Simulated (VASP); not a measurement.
# MnGa4 (Im-3m) in VASP: a series of runs

The runs below take MnGa4 through single point, with PBEsol.

All numbers are computed with VASP 6.6.1; they aren't measurements. Logs are shortened: lines on timing, memory, paths and dates and some standing lists are left out, and cuts for length are marked.

### Step 1. The cell of the first run

The structure is cubic, space group Im-3m (No. 229). Conventional cell: a = 5.618 Å, b = 5.618 Å, c = 5.618 Å, α = 90.00°, β = 90.00°, γ = 90.00°. Within 3.2 Å of Mn (site symmetry m-3m) lie 8 Ga at 2.43 Å. Within 3.2 Å of Ga (site symmetry -3m) lie 2 Mn at 2.43 Å and 6 Ga at 2.81 Å.

### Step 2. Single point, PBEsol, collinear spin, ferromagnetic start (17.73 Å³/atom)

Contents of INCAR:

```
SYSTEM = MnGa4
ALGO     = Normal         ! electronic algorithm
EDIFF    = 1E-6           ! SCF threshold, eV
ENCUT    = 520            ! plane-wave cutoff, eV
GGA      = PS             ! functional
ISIF     = 2              ! what is computed and relaxed
ISMEAR   = 0              ! smearing method
ISPIN    = 2              ! spin polarisation
LASPH    = .True.         ! aspherical terms in the spheres
LCHARG   = .False.        ! write CHGCAR
LMAXMIX  = 4              ! l up to which the mixer works
LORBIT   = 11             ! projections on sites
LREAL    = .False.        ! projectors in reciprocal space
LWAVE    = .False.        ! write WAVECAR
MAGMOM   = 0.62 0 0 0 0   ! initial moments
NBANDS   = 44             ! bands
NELM     = 150            ! most SCF steps
PREC     = Accurate       ! precision mode
SIGMA    = 0.1            ! smearing width, eV
```

Contents of KPOINTS:

```
k-points
0
Gamma
  10 10 10
  0 0 0
```

Contents of POSCAR:

```
MnGa4
1.0
   -2.8088119988      2.8088119988      2.8088119988
    2.8088119988     -2.8088119988      2.8088119988
    2.8088119988      2.8088119988     -2.8088119988
Mn Ga
1 4
Direct
    0.0000000000      0.0000000000      0.0000000000
    0.0000000000      0.0000000000      0.5000000000
    0.0000000000      0.5000000000      0.0000000000
    0.5000000000      0.0000000000      0.0000000000
    0.5000000000      0.5000000000      0.5000000000
```

Potentials or basis: VASP PAW PBE potentials, release 64 (Mn_pv, Ga_d).

Run with:

```bash
$ cat potpaw_PBE.64/Mn_pv/POTCAR potpaw_PBE.64/Ga_d/POTCAR > POTCAR
$ mpirun -np 1 vasp_std > vasp.out
```

OUTCAR:

```text
SYSTEM = MnGa4
   EDIFF = 1E-6
   ENCUT = 520
   GGA = PS
   ISIF = 2
   ISMEAR = 0
   ISPIN = 2
   LASPH = .True.
   LORBIT = 11
   LREAL = .False.
   NELM = 150
   PREC = Accurate

 ion  position               nearest neighbor table
   1  0.000  0.000  0.000-   2 2.43   3 2.43   4 2.43   5 2.43   2 2.43   3 2.43   4 2.43   5 2.43

   2  0.000  0.000  0.500-   1 2.43   1 2.43   4 2.81   5 2.81   3 2.81   3 2.81   4 2.81   5 2.81

   3  0.000  0.500  0.000-   1 2.43   1 2.43   4 2.81   5 2.81   2 2.81   2 2.81   5 2.81   4 2.81

   4  0.500  0.000  0.000-   1 2.43   1 2.43   3 2.81   5 2.81   5 2.81   2 2.81   2 2.81   3 2.81

   5  0.500  0.500  0.500-   1 2.43   1 2.43   3 2.81   4 2.81   4 2.81   3 2.81   2 2.81   2 2.81

  LATTYP: Found a body centered cubic cell.
 ALAT       =     5.6176239976

  Lattice vectors:

 A1 = (  -2.8088119988,   2.8088119988,   2.8088119988)
 A2 = (   2.8088119988,  -2.8088119988,   2.8088119988)
 A3 = (   2.8088119988,   2.8088119988,  -2.8088119988)

Analysis of symmetry for initial positions (statically):
=====================================================================
 Subroutine PRICEL returns:
 Original cell was already a primitive cell.

 Routine SETGRP: Setting up the symmetry group for a
 body centered cubic supercell.

 Subroutine GETGRP returns: Found 48 space group operations
 (whereof 48 operations were pure point group operations)
 out of a pool of 48 trial point group operations.

The static configuration has the point symmetry O_h .

Analysis of symmetry for dynamics (positions and initial velocities):
=====================================================================
 Subroutine PRICEL returns:
 Original cell was already a primitive cell.

 Routine SETGRP: Setting up the symmetry group for a
 body centered cubic supercell.

 Subroutine GETGRP returns: Found 48 space group operations
 (whereof 48 operations were pure point group operations)
 out of a pool of 48 trial point group operations.

The dynamic configuration has the point symmetry O_h .

Analysis of structural, dynamic, and magnetic symmetry:
=====================================================================
 Subroutine PRICEL returns:
 Original cell was already a primitive cell.

 Routine SETGRP: Setting up the symmetry group for a
 body centered cubic supercell.

 Subroutine GETGRP returns: Found 48 space group operations
 (whereof 48 operations were pure point group operations)
[... 137 lines left out ...]
   LEPSILON=     F    determine dielectric tensor
   LRPA    =     F    only Hartree local field effects (RPA)
 spin polarized calculation
 Gauss-broadening in eV      SIGMA  =   0.10
  energy-cutoff  :      520.00
  volume of cell :       88.64
 maximum number of plane-waves:      2454
   NGX = 19   NGY = 19   NGZ = 19

 number of electron      64.9999960 magnetization       0.5890920

 Free energy of the ion-electron system (eV)
  ---------------------------------------------------
  ext. energy  EPLUGINS =         0.00000000
  ---------------------------------------------------
  free energy    TOTEN  =       -23.99123609 eV

  energy without entropy =      -23.98030961  energy(sigma->0) =      -23.98577285

 E-fermi :   5.7663     XC(G=0): -11.2485

 val. band max:        5.7090482666   @ k =  -0.2000   0.2000   0.1000
 cond. band min:       5.7824517746   @ k =   0.3000   0.0000   0.0000
 fundamental gap:      0.0734035080
 Fermi energy:         5.7663113611

 spin component 1

 k-point     1 :       0.0000    0.0000    0.0000
  band No.  band energies     occupation
      1     -42.4187      1.00000
      2     -42.4187      1.00000
      3     -42.4187      1.00000
      4      -9.4646      1.00000
      5      -9.4646      1.00000
      6      -9.3705      1.00000
[... 1117 lines left out ...]
     43      13.5067      0.00000
     44      14.1274      0.00000

 [... further k-points ...]

 spin component 2

 k-point     1 :       0.0000    0.0000    0.0000
  band No.  band energies     occupation
      1     -41.7114      1.00000
      2     -41.7113      1.00000
      3     -41.7113      1.00000
      4      -9.4689      1.00000
      5      -9.4689      1.00000
      6      -9.3746      1.00000
[... 1117 lines left out ...]
     43      13.5591      0.00000
     44      14.1234      0.00000

 [... further k-points ...]

------------------------ aborting loop because EDIFF is reached ----------------------------------------

  FORCE on cell =-STRESS in cart. coord.  units (eV):
  Direction    XX          YY          ZZ          XY          YZ          ZX
  --------------------------------------------------------------------------------------
  -------------------------------------------------------------------------------------
  Total       -2.8343005     -2.8343005     -2.8343005     -0.0000000      0.0000000      0.0000000
  in kB      -51.2304852    -51.2304852    -51.2304852     -0.0000000      0.0000000      0.0000000
  external PRESSURE =     -51.2304852 kB  Pullay stress =       0.0000000 kB

 VOLUME and BASIS-vectors are now :
 -----------------------------------------------------------------------------
  energy-cutoff  :      520.00
  volume of cell :       88.64
      direct lattice vectors                 reciprocal lattice vectors
    -2.808811999  2.808811999  2.808811999     0.000000000  0.178011202  0.178011202
     2.808811999 -2.808811999  2.808811999     0.178011202  0.000000000  0.178011202
     2.808811999  2.808811999 -2.808811999     0.178011202  0.178011202  0.000000000

 POSITION                                       TOTAL-FORCE (eV/Angst)
 -----------------------------------------------------------------------------------
      0.00000      0.00000      0.00000        -0.000000     -0.000000      0.000000
      1.40441      1.40441     -1.40441        -0.000000     -0.000000      0.000000
      1.40441     -1.40441      1.40441         0.000000     -0.000000     -0.000000
     -1.40441      1.40441      1.40441         0.000000      0.000000      0.000000
      1.40441      1.40441      1.40441        -0.000000     -0.000000     -0.000000
 -----------------------------------------------------------------------------------
    total drift:                               -0.000000     -0.000000      0.000000

  FREE ENERGIE OF THE ION-ELECTRON SYSTEM (eV)
  ---------------------------------------------------
  free  energy   TOTEN  =       -23.9912360852 eV

  energy  without entropy=      -23.9803096124  energy(sigma->0) =      -23.98577285

 total charge

# of ion       s       p       d       tot
------------------------------------------
    1        0.325   6.339   5.289  11.953
    2        0.950   0.728   9.967  11.644
    3        0.950   0.728   9.967  11.644
    4        0.950   0.728   9.967  11.644
    5        0.950   0.728   9.967  11.644
--------------------------------------------------
tot          4.124   9.250  45.156  58.530

 magnetization (x)

# of ion       s       p       d       tot
------------------------------------------
    1        0.002   0.000   0.667   0.669
    2       -0.008  -0.011  -0.001  -0.020
    3       -0.008  -0.011  -0.001  -0.020
    4       -0.008  -0.011  -0.001  -0.020
    5       -0.008  -0.011  -0.001  -0.020
--------------------------------------------------
tot         -0.030  -0.042   0.662   0.591
```

OSZICAR:

```text
N       E                     dE             d eps       ncg     rms          rms(c)
DAV:   1     0.577728514411E+03    0.57773E+03   -0.30710E+04  9100   0.270E+03
DAV:   2     0.588198584262E+02   -0.51891E+03   -0.49352E+03  8320   0.614E+02
DAV:   3    -0.223171248174E+02   -0.81137E+02   -0.78535E+02  9176   0.187E+02
DAV:   4    -0.257493164810E+02   -0.34322E+01   -0.34063E+01  9848   0.420E+01
DAV:   5    -0.258320614016E+02   -0.82745E-01   -0.82674E-01 10820   0.628E+00    0.140E+01
DAV:   6    -0.318072071528E+02   -0.59751E+01   -0.21763E+01  8692   0.331E+01    0.282E+01
DAV:   7    -0.241375487241E+02    0.76697E+01   -0.11826E+01  8708   0.306E+01    0.336E+00
DAV:   8    -0.240007558764E+02    0.13679E+00   -0.10655E+00  9228   0.535E+00    0.167E+00
DAV:   9    -0.239873342420E+02    0.13422E-01   -0.11130E-01  9276   0.238E+00    0.111E+00
DAV:  10    -0.239900858979E+02   -0.27517E-02   -0.11846E-02 10200   0.790E-01    0.451E-01
DAV:  11    -0.239911735566E+02   -0.10877E-02   -0.28090E-03  9900   0.361E-01    0.966E-02
DAV:  12    -0.239912263019E+02   -0.52745E-04   -0.68288E-04  9632   0.154E-01    0.320E-02
DAV:  13    -0.239912351237E+02   -0.88218E-05   -0.53338E-05  9884   0.402E-02    0.176E-02
DAV:  14    -0.239912360852E+02   -0.96141E-06   -0.29277E-06  7916   0.943E-03
   1 F= -.23991236E+02 E0= -.23985773E+02  d E =-.109265E-01  mag=     0.5891
```

stdout:

```text
POSCAR found type information on POSCAR MnGa
 POSCAR found :  2 types and       5 ions
 scaLAPACK will be used
 -----------------------------------------------------------------------------
|                                                                             |
|                                                                             |
|     You enforced a specific xc type in the INCAR file but a different       |
|     I HOPE YOU KNOW WHAT YOU ARE DOING!                                     |
|                                                                             |
 -----------------------------------------------------------------------------

 LDA part: xc-table for (Slater+PW92), standard interpolation
 POSCAR, INCAR and KPOINTS ok, starting setup
 FFT: planning ... GRIDC
 FFT: planning ... GRID_SOFT
 FFT: planning ... GRID
 WAVECAR not read
 entering main loop
```

It took 8.7 min on 1 thread of AMD EPYC (Zen 3), shared host; peak memory 0.38 GiB.

Results:

- Free energy: -23.9912 eV
- Pressure: -5.1 GPa
- Net moment: 0.59 μB per cell
- Site moments: Mn +0.67; Ga -0.02 μB
- Valence electrons inside the program's atomic spheres: Mn 11.95; Ga 11.64

Levels at points of the mesh, in eV from the Fermi level:
Spin up:
```csv
k point,band 30,band 31,band 32,band 33,band 34,band 35,band 36,band 37
"(0.00, 0.00, 0.00)",-1.84,-1.43,-1.43,-1.06,-1.06,-1.06,1.18,1.18
"(0.50, 0.00, 0.00)",-2.06,-1.88,-1.80,0.25,0.32,1.05,2.42,2.58
"(0.50, 0.50, 0.50)",-2.39,-2.39,-2.39,-0.27,-0.27,1.99,3.45,3.45
```
Spin down:
| k point | band 28 | band 29 | band 30 | band 31 | band 32 | band 33 | band 34 | band 35 | band 36 | band 37 |
| --- | --- | --- | --- | --- | --- | --- | --- | --- | --- | --- |
| (0.00, 0.00, 0.00) | -1.84 | -1.84 | -1.84 | -1.05 | -1.05 | -1.05 | -0.72 | -0.72 | 1.52 | 1.52 |
| (0.50, 0.00, 0.00) | -3.22 | -2.30 | -1.73 | -1.43 | -1.21 | 0.70 | 0.77 | 1.05 | 2.41 | 2.81 |
| (0.50, 0.50, 0.50) | -4.67 | -4.67 | -2.11 | -2.11 | -2.11 | 0.49 | 0.49 | 1.97 | 3.58 | 3.58 |

Caveat: the cell stands under tension; the PAW data sets were made with another functional, which shifts forces and pressure a little.

(Continued in part 2 of 2.)
